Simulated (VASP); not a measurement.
# Mesh, vacuum, cutoff and functional for a single sheet of Te2Mo

Aim: find which settings matter for a slab model of a single sheet of Te2Mo, and what they cost.

Main program and level: VASP 6.6.1; PBEsol, no spin polarisation; plane waves and PAW (Te, Mo), in the first sound run; inputs show where later runs differ.

## Step 1: Starting point

The cell holds 3 atoms: 2 Te and 1 Mo. Its edges and angles: a = 3.560 Å, b = 3.560 Å, c = 18.580 Å, α = 90.0°, β = 90.0°, γ = 120.0°. It derives from Te2Mo. 1 sheet cut from a layered arrangement of the crystal. Vacuum lies along c.

As a file:

```xyz
3
Lattice="3.5602 0.0000 0.0000 -1.7801 3.0833 0.0000 0.0000 0.0000 18.5800" Properties=species:S:1:pos:R:3
Te    0.0000    2.0555   11.0800
Te    0.0000    2.0555    7.5000
Mo    0.0000    0.0000    9.2900
```

## Step 2: The base run

The base run sets the number that all others are held against.

Input file INCAR:

```
SYSTEM = Te2Mo
PREC = Normal
ENCUT = 350
EDIFF = 1E-06
NELM = 120
ISMEAR = 0
SIGMA = 0.05
LREAL = .FALSE.
ALGO = Normal
GGA = PS
NBANDS = 15
LORBIT = 11
LWAVE = .FALSE.
LCHARG = .FALSE.
KPAR = 4
IDIPOL = 3
LDIPOL = .TRUE.
DIPOL = 0.5 0.5 0.5
LVHAR = .TRUE.
LVACPOTAV = .TRUE.
NEDOS = 1500
```

Input file POSCAR:

```
Te2Mo
1.0
    3.5602328140      0.0000000000      0.0000000000
   -1.7801164070      3.0832520600      0.0000000000
    0.0000000000      0.0000000000     18.5799740004
Te Mo
2 1
Direct
    0.3333333330      0.6666666670      0.5963395860
    0.3333333330      0.6666666670      0.4036604140
    0.0000000000      0.0000000000      0.5000000000
```

Input file KPOINTS:

```
Automatic mesh
0
Gamma
9 9 1
0 0 0
```

PAW data sets: Te and Mo (PBE family, release 64).

Run with:

```bash
$ mpirun -np 4 vasp_std
```

Output:

```text
[banner, memory and clock lines left out]
running    4 mpi-ranks, on    1 nodes
 distrk:  each k-point on    1 cores,    4 groups
 distr:  one band on    1 cores,    1 groups

 POSCAR found type information on POSCAR TeMo
 POSCAR found :  2 types and       3 ions
|                                                                             |
|               ----> ADVICE to this user running VASP <----                  |
|                                                                             |
|     You enforced a specific xc type in the INCAR file but a different       |
|     [... a line on the potential file left out ...]
|     I HOPE YOU KNOW WHAT YOU ARE DOING!                                     |
|                                                                             |

 LDA part: xc-table for (Slater+PW92), standard interpolation
 POSCAR, INCAR and KPOINTS ok, starting setup
 FFT: planning ... GRIDC
 FFT: planning ... GRID_SOFT
 FFT: planning ... GRID
 WAVECAR not read
 entering main loop
       N       E                     dE             d eps       ncg     rms          rms(c)
DAV:   1     0.890199395863E+02    0.89020E+02   -0.49147E+03   360   0.646E+02
DAV:   2    -0.128251047765E+02   -0.10185E+03   -0.97558E+02   621   0.139E+02
DAV:   3    -0.202523042874E+02   -0.74272E+01   -0.73449E+01   465   0.445E+01
DAV:   4    -0.204154107877E+02   -0.16311E+00   -0.16294E+00   501   0.821E+00
DAV:   5    -0.204184282711E+02   -0.30175E-02   -0.30174E-02   581   0.995E-01    0.159E+01
DAV:   6    -0.199223863068E+02    0.49604E+00   -0.27139E+00   402   0.997E+00    0.636E+00
DAV:   7    -0.198919056248E+02    0.30481E-01   -0.26285E+00   437   0.111E+01    0.522E+00
DAV:   8    -0.196028344860E+02    0.28907E+00   -0.45569E-01   416   0.497E+00    0.136E+00
DAV:   9    -0.195985371749E+02    0.42973E-02   -0.11729E-01   465   0.201E+00    0.590E-01
DAV:  10    -0.195955827196E+02    0.29545E-02   -0.81598E-03   451   0.693E-01    0.195E-01
DAV:  11    -0.195955286090E+02    0.54111E-04   -0.99727E-04   472   0.191E-01    0.221E-01
DAV:  12    -0.195955011997E+02    0.27409E-04   -0.52945E-04   423   0.142E-01    0.490E-02
DAV:  13    -0.195955182677E+02   -0.17068E-04   -0.34532E-04   451   0.910E-02    0.508E-02
DAV:  14    -0.195956029295E+02   -0.84662E-04   -0.29200E-05   395   0.347E-02    0.179E-02
DAV:  15    -0.195956523393E+02   -0.49410E-04   -0.21304E-05   423   0.254E-02    0.242E-02
DAV:  16    -0.195956778733E+02   -0.25534E-04   -0.70623E-06   388   0.139E-02    0.491E-03
DAV:  17    -0.195956917966E+02   -0.13923E-04   -0.37201E-06   407   0.734E-03    0.523E-03
DAV:  18    -0.195957243951E+02   -0.32599E-04   -0.44597E-06   429   0.680E-03    0.662E-03
DAV:  19    -0.195957348200E+02   -0.10425E-04   -0.33130E-07   335   0.304E-03    0.326E-03
DAV:  20    -0.195957523864E+02   -0.17566E-04   -0.15515E-06   326   0.438E-03    0.817E-04
DAV:  21    -0.195957544138E+02   -0.20274E-05   -0.10024E-07   306   0.142E-03    0.644E-04
DAV:  22    -0.195957555302E+02   -0.11165E-05   -0.63785E-08   285   0.770E-04    0.210E-04
DAV:  23    -0.195957556198E+02   -0.89624E-07   -0.67033E-09   334   0.277E-04
|                                                                             |
|           W    W    AA    RRRRR   N    N  II  N    N   GGGG   !!!           |
|           W    W   A  A   R    R  NN   N  II  NN   N  G    G  !!!           |
|           W    W  A    A  R    R  N N  N  II  N N  N  G       !!!           |
|           W WW W  AAAAAA  RRRRR   N  N N  II  N  N N  G  GGG   !            |
|           WW  WW  A    A  R   R   N   NN  II  N   NN  G    G                |
|           W    W  A    A  R    R  N    N  II  N    N   GGGG   !!!           |
|                                                                             |
|     Did not find any points to average over, which means that no vacuum     |
|     field-free region was found. Please increase the size of  your cell     |
|     in the dimension of the dipole correction to obtain accurate            |
|     workfunction values.                                                    |
|                                                                             |

   1 F= -.19595756E+02 E0= -.19595756E+02  d E =-.420941E-11
```

Wall time 13 s (4 MPI ranks of AMD EPYC 7R43, shared host); peak memory 0.54 GiB; 49 s of CPU time.

Lines that name or quote the potential files are left out of all logs, and their timing lines are given in words.

From OUTCAR (step 2):

```text
ion  position               nearest neighbor table
   1  0.333  0.667  0.596-   3 2.73   3 2.73   3 2.73   2 3.58
   2  0.333  0.667  0.404-   3 2.73   3 2.73   3 2.73   1 3.58
   3  0.000  0.000  0.500-   1 2.73   2 2.73   1 2.73   2 2.73   1 2.73   2 2.73

  LATTYP: Found a hexagonal cell.
 ALAT       =     3.5602328140
 C/A-ratio  =     5.2187525286

 Subroutine GETGRP returns: Found 12 space group operations
 (whereof 12 operations were pure point group operations)

The static configuration has the point symmetry D_3h.

 Found     12 irreducible k-points:

   k-points           NKPTS =     12   k-points in BZ     NKDIM =     12   number of bands    NBANDS=     15

   dimension x,y,z NGX =    16 NGY =   16 NGZ =   90
   dimension x,y,z NGXF=    32 NGYF=   32 NGZF=  180

   ENCUT  =  350.0 eV  25.72 Ry    5.07 a.u.   5.43  5.43 28.34*2*pi/ulx,y,z

   NELECT =      18.0000    total number of electrons

 k-points in reciprocal lattice and weights: Automatic mesh
   0.00000000  0.00000000  0.00000000       0.012
   0.11111111  0.00000000  0.00000000       0.074
   0.22222222  0.00000000  0.00000000       0.074
   0.33333333  0.00000000  0.00000000       0.074
   0.44444444  0.00000000  0.00000000       0.074
   0.11111111  0.11111111  0.00000000       0.074
   0.22222222  0.11111111  0.00000000       0.148
   0.33333333  0.11111111  0.00000000       0.148
   0.44444444  0.11111111  0.00000000       0.074
   0.22222222  0.22222222  0.00000000       0.074
   0.33333333  0.22222222  0.00000000       0.148
   0.33333333  0.33333333  0.00000000       0.025

 dipolmoment           0.000000      0.000000      0.000000 electrons x Angstroem

 average (electrostatic) potential at core
       1 -94.5427       2 -94.5427       3 -43.6897

 E-fermi :  -0.5127

 k-point     1 :       0.0000    0.0000    0.0000
  band No.  band energies     occupation
    ...
      5      -2.4243      2.00000
      6      -2.3336      2.00000
      7      -1.6297      2.00000
      8      -1.6297      2.00000
      9      -1.1165      2.00000
     10       2.3700      0.00000
     11       2.3700      0.00000
     12       2.6478      0.00000
     13       2.6478      0.00000
     14       3.6045      0.00000
    ...

 k-point     2 :       0.1111    0.0000    0.0000
  band No.  band energies     occupation
    ...
      5      -2.6846      2.00000
      6      -2.2876      2.00000
      7      -1.8431      2.00000
      8      -1.4624      2.00000
      9      -1.1474      2.00000
     10       1.7671      0.00000
     11       1.8145      0.00000
     12       2.3023      0.00000
     13       2.5071      0.00000
     14       3.8634      0.00000
    ...

 k-point     3 :       0.2222    0.0000    0.0000
  band No.  band energies     occupation
    ...
      5      -3.3825      2.00000
      6      -2.3049      2.00000
      7      -1.9179      2.00000
      8      -1.6721      2.00000
      9      -1.3793      2.00000
     10       0.9223      0.00000
     11       1.4375      0.00000
     12       1.6143      0.00000
     13       2.7521      0.00000
     14       4.3676      0.00000
    ...

  Total       -1.7860266     -1.7860266     -0.8042339      0.0000000     -0.0000000     -0.0000000
  in kB      -14.0302679    -14.0302679     -6.3177209      0.0000000     -0.0000000     -0.0000000
  external PRESSURE =     -11.4594189 kB  Pullay stress =       0.0000000 kB

  energy-cutoff  :      350.00
  volume of cell :      203.95
      direct lattice vectors                 reciprocal lattice vectors
     3.560232814  0.000000000  0.000000000     0.280880508  0.162166437  0.000000000
    -1.780116407  3.083252060  0.000000000     0.000000000  0.324332873  0.000000000
     0.000000000  0.000000000 18.579974000     0.000000000  0.000000000  0.053821389

 POSITION                                       TOTAL-FORCE (eV/Angst)
 -----------------------------------------------------------------------------------
     -0.00000      2.05550     11.07997         0.000000     -0.000000     -0.210336
     -0.00000      2.05550      7.50000        -0.000000      0.000000      0.210336
      0.00000      0.00000      9.28999         0.000000     -0.000000      0.000000
 -----------------------------------------------------------------------------------
    total drift:                                0.000004     -0.000002     -0.000000

  FREE ENERGIE OF THE ION-ELECTRON SYSTEM (eV)
  ---------------------------------------------------
  free  energy   TOTEN  =       -19.5957556198 eV

  energy  without entropy=      -19.5957556198  energy(sigma->0) =      -19.59575562

 vacuum level on the upper side and lower side of the slab         4.271         4.271

 total charge
# of ion       s       p       d       tot
------------------------------------------
    1        1.384   1.971   0.059   3.414
    2        1.384   1.971   0.059   3.414
    3        0.356   0.432   4.359   5.147
--------------------------------------------------
tot          3.124   4.374   4.476  11.974

[... 3 further parts left out ...]
```

This run has no spin polarisation, although Mo can carry a moment. The gap is read on the k-mesh alone, so it is an upper bound where the band edges lie off the mesh. LASPH is off, so gradient terms of the non-spherical density inside the spheres are left out; for open d or f shells this can shift gaps and moments. The PAW data sets were made with PBE, which is usual practice but a small mismatch for other functionals. The data set Mo keeps the semicore shell frozen, which is cheaper and a little less accurate.

This step gave:

```
electronic cycles                                 : 23
electrons                                         : 18
free energy (TOTEN)                               : -19.60 eV
Fermi energy                                      : -0.5127 eV
metallic                                          : no
dipole moment                                     : 0, 0, 0 e·Å
vacuum levels                                     : 4.271, 4.271 eV
ionisation potentials of the upper and lower face : 5.001, 5.001 eV
electron affinities of the upper and lower face   : 3.958, 3.958 eV
highest filled level below the vacuum             : 5.001 eV
gap on the k-mesh                                 : 1.043 eV
least direct gap on the k-mesh                    : 1.043 eV
```

Zero at the Fermi level. Planar average of the electrostatic potential against height:

height (Å), planar average of the electrostatic potential (eV) and a bar from the least value:
```
      0.0        4.8 ##############################
      0.5        4.8 ##############################
      1.0        4.8 ##############################
      1.5        4.8 ##############################
      2.0        4.8 ##############################
      2.5        4.8 ##############################
      3.0        4.8 ##############################
      3.5        4.8 ##############################
      4.0        4.8 ##############################
      4.5        4.8 ##############################
      5.0        4.7 ##############################
      5.5        4.5 ##############################
      6.0        3.8 #############################
      6.5        0.9 #########################
      7.0      -10.7 ##########
      7.5      -17.9 
      8.0      -11.6 ########
      8.5       -3.8 ###################
      9.0       -5.3 #################
      9.5       -5.5 ################
     10.0       -3.7 ###################
     10.5       -9.9 ###########
     11.0      -17.8 
     11.5      -12.6 #######
     12.0       -0.3 #######################
     12.5        3.6 ############################
     13.0        4.5 ##############################
     13.5        4.7 ##############################
     14.0        4.8 ##############################
     14.5        4.8 ##############################
     15.0        4.8 ##############################
     15.5        4.8 ##############################
     16.0        4.8 ##############################
     16.5        4.8 ##############################
     17.0        4.8 ##############################
     17.5        4.8 ##############################
     18.0        4.8 ##############################
```

Density of states in the PAW spheres, an atom over height of the layer and energy from the Fermi level.

Ten even steps from '0' (0.00 states/eV) to '9' (1.98 states/eV), each cell a mean:
```
000
000
050
292
252
484
141
141
252
232
343
010
121
232
111
000
000
000
000
000
000
000
```
Columns: height of the layer (Å) from 7.5 to 11.1; rows upwards: energy from the Fermi level (eV) from -7.9 to 0.5.

Force by atom:

| atom | x (eV/Å) | y (eV/Å) | z (eV/Å) | size |
| --- | --- | --- | --- | --- |
| Te1 | 0.000 | 0.000 | -0.210 | 0.210 |
| Te2 | 0.000 | 0.000 | 0.210 | 0.210 |
| Mo3 | 0.000 | 0.000 | 0.000 | 0.000 |

The highest filled level lies 5.00 eV below the vacuum at the upper face.

The map of layer states is cut here 0.5 eV above the Fermi level, so it leaves out the states above that.

## Step 3: Another mesh, mesh points along a 3, k-mesh 3×3×1

The mesh decides how well the Fermi level or the band edge is found.

INCAR, as its differences from that of step 2:

```diff
@@ -14,3 +14,3 @@
 LCHARG = .FALSE.
-KPAR = 4
+NCORE = 4
 IDIPOL = 3
@@ -20,2 +20 @@
 LVACPOTAV = .TRUE.
-NEDOS = 1500
```

POSCAR is that of step 2.

Input file KPOINTS:

```
Automatic mesh
0
Gamma
3 3 1
0 0 0
```

Run with:

```bash
$ mpirun -np 4 vasp_std
```

Output:

```text
[banner, memory and clock lines left out]
running    4 mpi-ranks, on    1 nodes
 distrk:  each k-point on    4 cores,    1 groups
 distr:  one band on    4 cores,    1 groups

 POSCAR found type information on POSCAR TeMo
 POSCAR found :  2 types and       3 ions
 [... a notice as in an earlier step ...]

 LDA part: xc-table for (Slater+PW92), standard interpolation
 POSCAR, INCAR and KPOINTS ok, starting setup
 FFT: planning ... GRIDC
 FFT: planning ... GRID_SOFT
 FFT: planning ... GRID
 WAVECAR not read
 entering main loop
       N       E                     dE             d eps       ncg     rms          rms(c)
DAV:   1     0.783089817004E+02    0.78309E+02   -0.48638E+03    90   0.650E+02
DAV:   2    -0.126166611218E+02   -0.90926E+02   -0.86448E+02   142   0.132E+02
DAV:   3    -0.202455803940E+02   -0.76289E+01   -0.74952E+01   132   0.451E+01
DAV:   4    -0.204603069159E+02   -0.21473E+00   -0.21462E+00   113   0.887E+00
DAV:   5    -0.204639539974E+02   -0.36471E-02   -0.36471E-02   142   0.117E+00    0.156E+01
DAV:   6    -0.200028216853E+02    0.46113E+00   -0.26682E+00   111   0.846E+00    0.607E+00
DAV:   7    -0.200307588098E+02   -0.27937E-01   -0.34328E+00   104   0.986E+00    0.515E+00
DAV:   8    -0.197269091263E+02    0.30385E+00   -0.39423E-01   104   0.504E+00    0.126E+00
DAV:   9    -0.197248046406E+02    0.21045E-02   -0.10958E-01   118   0.178E+00    0.524E-01
DAV:  10    -0.197222888516E+02    0.25158E-02   -0.10358E-02   111   0.643E-01    0.142E-01
DAV:  11    -0.197221871722E+02    0.10168E-03   -0.11896E-03   118   0.212E-01    0.140E-01
DAV:  12    -0.197222480730E+02   -0.60901E-04   -0.39182E-04    97   0.107E-01    0.436E-02
DAV:  13    -0.197222436767E+02    0.43963E-05   -0.37909E-04   118   0.886E-02    0.330E-02
DAV:  14    -0.197223394549E+02   -0.95778E-04   -0.30256E-05    97   0.344E-02    0.670E-03
DAV:  15    -0.197223662429E+02   -0.26788E-04   -0.12680E-05   104   0.168E-02    0.139E-02
DAV:  16    -0.197224029274E+02   -0.36684E-04   -0.77801E-06    90   0.116E-02    0.558E-03
DAV:  17    -0.197224139337E+02   -0.11006E-04   -0.22642E-06   103   0.600E-03    0.342E-03
DAV:  18    -0.197224407865E+02   -0.26853E-04   -0.45592E-06   104   0.904E-03    0.537E-03
DAV:  19    -0.197224582731E+02   -0.17487E-04   -0.12675E-06    88   0.560E-03    0.112E-03
DAV:  20    -0.197224685840E+02   -0.10311E-04   -0.59900E-07    88   0.224E-03    0.879E-04
DAV:  21    -0.197224708888E+02   -0.23047E-05   -0.14131E-07    66   0.115E-03    0.537E-04
DAV:  22    -0.197224717034E+02   -0.81462E-06   -0.41105E-08    66   0.637E-04
 [... a notice as in an earlier step ...]

   1 F= -.19722472E+02 E0= -.19722472E+02  d E =-.138166E-14
```

The job ended after 4.8 s (4 MPI ranks; peak memory 0.32 GiB; 16 s of CPU time).

From OUTCAR (step 3):

```text
The static configuration has the point symmetry D_3h.

 Found      3 irreducible k-points:

   k-points           NKPTS =      3   k-points in BZ     NKDIM =      3   number of bands    NBANDS=     15

   NELECT =      18.0000    total number of electrons

 dipolmoment           0.000000      0.000000     -0.000000 electrons x Angstroem

 E-fermi :  -0.3057

 k-point     1 :       0.0000    0.0000    0.0000
  band No.  band energies     occupation
    ...
      5      -2.2893      2.00000
      6      -2.2893      2.00000
      7      -1.5561      2.00000
      8      -1.5561      2.00000
      9      -1.0807      2.00000
     10       2.3821      0.00000
     11       2.3821      0.00000
     12       2.6793      0.00000
     13       2.6793      0.00000
     14       3.5967      0.00000
    ...

 k-point     2 :       0.3333    0.0000    0.0000
  band No.  band energies     occupation
    ...
      5      -4.1657      2.00000
      6      -2.6898      2.00000
      7      -2.0744      2.00000
      8      -1.5727      2.00000
      9      -1.3710      2.00000
     10       0.8629      0.00000
     11       1.1247      0.00000
     12       2.0020      0.00000
     13       2.9481      0.00000
     14       4.8208      0.00000
    ...

  Total       -1.9064369     -1.9064369     -1.4241345      0.0000000     -0.0000000      0.0000000
  in kB      -14.9761602    -14.9761602    -11.1873975      0.0000000     -0.0000000      0.0000000
  external PRESSURE =     -13.7132393 kB  Pullay stress =       0.0000000 kB

 POSITION                                       TOTAL-FORCE (eV/Angst)
 -----------------------------------------------------------------------------------
     -0.00000      2.05550     11.07997        -0.000000     -0.000000     -0.383530
     -0.00000      2.05550      7.50000        -0.000000      0.000000      0.383530
      0.00000      0.00000      9.28999         0.000000     -0.000000     -0.000000
 -----------------------------------------------------------------------------------
    total drift:                                0.000004     -0.000002     -0.000000

  FREE ENERGIE OF THE ION-ELECTRON SYSTEM (eV)
  ---------------------------------------------------
  free  energy   TOTEN  =       -19.7224717034 eV

  energy  without entropy=      -19.7224717034  energy(sigma->0) =      -19.72247170

 vacuum level on the upper side and lower side of the slab         4.262         4.262

 total charge
# of ion       s       p       d       tot
------------------------------------------
    1        1.386   1.965   0.057   3.407
    2        1.386   1.965   0.057   3.407
    3        0.350   0.418   4.396   5.163
--------------------------------------------------
tot          3.121   4.348   4.510  11.978

[... 6 parts as in an earlier step ...]

[... 3 further parts left out ...]
```

A gap read on the k-mesh alone can miss the band edges.

Numbers from this step:

```yaml
electronic_cycles: 22
free_energy_toten: -19.72 eV
fermi_energy: -0.3057 eV
vacuum_levels: 4.262, 4.262 eV
ionisation_potentials_of_the_upper_and_lower_face: 4.838, 4.838 eV
electron_affinities_of_the_upper_and_lower_face: 3.856, 3.856 eV
highest_filled_level_below_the_vacuum: 4.838 eV
gap_on_the_k_mesh: 0.9819 eV
least_direct_gap_on_the_k_mesh: 0.9819 eV
```

Force by atom:

| atom | x (eV/Å) | y (eV/Å) | z (eV/Å) | size |
| --- | --- | --- | --- | --- |
| Te1 | 0.000 | 0.000 | -0.384 | 0.384 |
| Te2 | 0.000 | 0.000 | 0.384 | 0.384 |
| Mo3 | 0.000 | 0.000 | 0.000 | 0.000 |

Against the base run its depth below the vacuum changes by -0.16 eV and the energy by -42.2 meV an atom.

[end of part 1 of 4]

[Lines on the potential files, build, host, timing and source positions are cut from VASP's logs without a mark.]

[Logs are printed without paths, hosts, clocks, repeated set-up lines and the standing remarks that a program may print on its own settings, such as how far it seeks lower states.]

[Hosts, paths, dates, database ids (printed as entryN), source tags and the programs' standing remarks are cut or masked in the printed files.]

[Runs that stopped without an error message from VASP are left out.]

[In band tables of VASP the shares of atoms and orbitals are scaled to a sum of 1 inside the atoms' spheres.]
